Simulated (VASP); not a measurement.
# Sn3Bi (R-3m) in VASP: further runs, part 2 of 2

VASP 6.6.1.

### Step 3. Single point, PBEsol

INCAR reads:

```
SYSTEM = Sn3Bi
PREC = Accurate
ENCUT = 520
EDIFF = 1E-7
ISMEAR = 0
SIGMA = 0.15
LREAL = .False.
LASPH = .True.
NELM = 100
ALGO = Fast
ISIF = 2
LWAVE = .False.
LCHARG = .False.
GGA = PS
NBANDS = 36
```

KPOINTS reads:

```
Automatic mesh
0
Gamma
  12 12 12
  0 0 0
```

POSCAR reads:

```
Sn3Bi
1.0
    2.0092452128      5.0231130321      5.0231130321
    5.0231130321      2.0092452128      5.0231130321
    5.0231130321      5.0231130321      2.0092452128
Sn Bi
3 1
Direct
    0.0000000000      0.0000000000      0.0000000000
    0.2500000000      0.2500000000      0.2500000000
    0.7500000000      0.7500000000      0.7500000000
    0.5000000000      0.5000000000      0.5000000000
```

Potentials or basis: VASP PAW PBE potentials, release 64 (Sn_d, Bi_d).

Launch:

```
$ cat potpaw_PBE.64/Sn_d/POTCAR potpaw_PBE.64/Bi_d/POTCAR > POTCAR
$ mpirun -np 1 vasp_std > vasp.out
```

OUTCAR:

```text
SYSTEM = Sn3Bi
   PREC = Accurate
   ENCUT = 520
   EDIFF = 1E-7
   ISMEAR = 0
   LREAL = .False.
   LASPH = .True.
   NELM = 100
   ISIF = 2
   GGA = PS

 ion  position               nearest neighbor table
   1  0.000  0.000  0.000-   3 3.01   3 3.01   3 3.01   2 3.01   2 3.01   2 3.01
   2  0.250  0.250  0.250-   1 3.01   1 3.01   1 3.01   4 3.01   4 3.01   4 3.01
   3  0.750  0.750  0.750-   4 3.01   4 3.01   4 3.01   1 3.01   1 3.01   1 3.01
   4  0.500  0.500  0.500-   2 3.01   2 3.01   2 3.01   3 3.01   3 3.01   3 3.01

  LATTYP: Found a trigonal (rhomboedric) cell.
 ALAT       =     7.3824383094
 COS(alpha) =     0.8333333333

  Lattice vectors:

 A1 = (   2.0092452128,   5.0231130321,   5.0231130321)
 A2 = (   5.0231130321,   2.0092452128,   5.0231130321)
 A3 = (   5.0231130321,   5.0231130321,   2.0092452128)

Analysis of symmetry for initial positions (statically):
=====================================================================
 Subroutine PRICEL returns:
 Original cell was already a primitive cell.

 Routine SETGRP: Setting up the symmetry group for a
 trigonal (rhombohedral) supercell.

[... 172 lines left out ...]

 val. band max:        8.0294005193   @ k =   0.2500   0.2500   0.1667
 cond. band min:       8.0461613686   @ k =   0.4167   0.2500   0.0000
 fundamental gap:      0.0167608494
 Fermi energy:         8.0381971738

 k-point     1 :       0.0000    0.0000    0.0000
  band No.  band energies     occupation
      1     -14.7412      2.00000
      2     -14.7412      2.00000
      3     -14.6758      2.00000
      4     -14.6667      2.00000
      5     -14.6667      2.00000
      6     -13.4316      2.00000
[... 925 lines left out ...]
     35      14.3227      0.00000
     36      15.1293      0.00000

 [... further k-points ...]

------------------------ aborting loop because EDIFF is reached ----------------------------------------

  FORCE on cell =-STRESS in cart. coord.  units (eV):
  Direction    XX          YY          ZZ          XY          YZ          ZX
  --------------------------------------------------------------------------------------
  -------------------------------------------------------------------------------------
  Total        3.0074788      3.0074788      3.0074788      0.0492717      0.0492717      0.0492717
  in kB       44.0028252     44.0028252     44.0028252      0.7209009      0.7209009      0.7209009
  external PRESSURE =      44.0028252 kB  Pullay stress =       0.0000000 kB

 VOLUME and BASIS-vectors are now :
 -----------------------------------------------------------------------------
  energy-cutoff  :      520.00
  volume of cell :      109.50
      direct lattice vectors                 reciprocal lattice vectors
     2.009245213  5.023113032  5.023113032    -0.193549740  0.138249814  0.138249814
     5.023113032  2.009245213  5.023113032     0.138249814 -0.193549740  0.138249814
     5.023113032  5.023113032  2.009245213     0.138249814  0.138249814 -0.193549740

 POSITION                                       TOTAL-FORCE (eV/Angst)
 -----------------------------------------------------------------------------------
      0.00000      0.00000      0.00000         0.000000      0.000000     -0.000000
      3.01387      3.01387      3.01387         0.347447      0.347447      0.347447
      9.04160      9.04160      9.04160        -0.347447     -0.347447     -0.347447
      6.02774      6.02774      6.02774         0.000000      0.000000      0.000000
 -----------------------------------------------------------------------------------
    total drift:                                0.000000      0.000000      0.000000

  FREE ENERGIE OF THE ION-ELECTRON SYSTEM (eV)
  ---------------------------------------------------
  free  energy   TOTEN  =       -16.7874990463 eV

  energy  without entropy=      -16.7651417091  energy(sigma->0) =      -16.77632038
```

OSZICAR:

```text
N       E                     dE             d eps       ncg     rms          rms(c)
DAV:   1     0.602447741406E+03    0.60245E+03   -0.28682E+04 13708   0.238E+03
DAV:   2     0.652816810475E+02   -0.53717E+03   -0.52932E+03 13608   0.592E+02
DAV:   3    -0.129964261243E+02   -0.78278E+02   -0.77193E+02 15312   0.210E+02
DAV:   4    -0.167334012153E+02   -0.37370E+01   -0.37203E+01 15640   0.500E+01
DAV:   5    -0.168714563444E+02   -0.13806E+00   -0.13802E+00 20064   0.890E+00    0.328E+00
RMM:   6    -0.168048710262E+02    0.66585E-01   -0.93768E-02 16299   0.298E+00    0.187E+00
RMM:   7    -0.167875591876E+02    0.17312E-01   -0.56308E-02 16750   0.221E+00    0.333E-01
RMM:   8    -0.167873642595E+02    0.19493E-03   -0.10554E-02 22228   0.701E-01    0.905E-02
RMM:   9    -0.167874423428E+02   -0.78083E-04   -0.18602E-03 20151   0.321E-01    0.400E-02
RMM:  10    -0.167874896033E+02   -0.47260E-04   -0.50279E-04 23070   0.136E-01    0.126E-02
RMM:  11    -0.167874975277E+02   -0.79244E-05   -0.11113E-04 22990   0.540E-02    0.359E-03
RMM:  12    -0.167874986341E+02   -0.11064E-05   -0.21669E-05 23056   0.239E-02    0.171E-03
RMM:  13    -0.167874990972E+02   -0.46313E-06   -0.70049E-06 19390   0.105E-02    0.816E-04
RMM:  14    -0.167874990235E+02    0.73685E-07   -0.14539E-06 13811   0.561E-03    0.291E-04
RMM:  15    -0.167874990463E+02   -0.22846E-07   -0.54401E-07 12648   0.355E-03
   1 F= -.16787499E+02 E0= -.16776320E+02  d E =-.223573E-01
```

stdout:

```text
POSCAR found type information on POSCAR SnBi
 POSCAR found :  2 types and       4 ions
 scaLAPACK will be used
 -----------------------------------------------------------------------------
|                                                                             |
|                                                                             |
|     You enforced a specific xc type in the INCAR file but a different       |
|     I HOPE YOU KNOW WHAT YOU ARE DOING!                                     |
|                                                                             |
 -----------------------------------------------------------------------------

 LDA part: xc-table for (Slater+PW92), standard interpolation
 POSCAR, INCAR and KPOINTS ok, starting setup
 FFT: planning ... GRIDC
 FFT: planning ... GRID_SOFT
 FFT: planning ... GRID
 WAVECAR not read
 entering main loop
```

It took 21 min on 1 thread of Intel Xeon 6975P-C (Granite Rapids), shared host; peak memory 0.86 GiB.

What came out:

* Free energy: -16.7875 eV
* Pressure: 4.4 GPa
* Largest force: 0.602 eV/Å
* Band gap on the k mesh: zero (an odd number of electrons rules out a gap without spin polarisation)

Forces on the atoms (eV/Å):
```
Sn   0.000  0.000  0.000
Sn   0.347  0.347  0.347
Sn  -0.347 -0.347 -0.347
Bi   0.000  0.000  0.000
```

Stress tensor (GPa, compression positive):
```
4.40 0.07 0.07
0.07 4.40 0.07
0.07 0.07 4.40
```

Caveat: the cell stands under pressure; the PAW data sets were made with another functional, which shifts forces and pressure a little; spin-orbit coupling is left out, which moves the levels of the heavy elements.
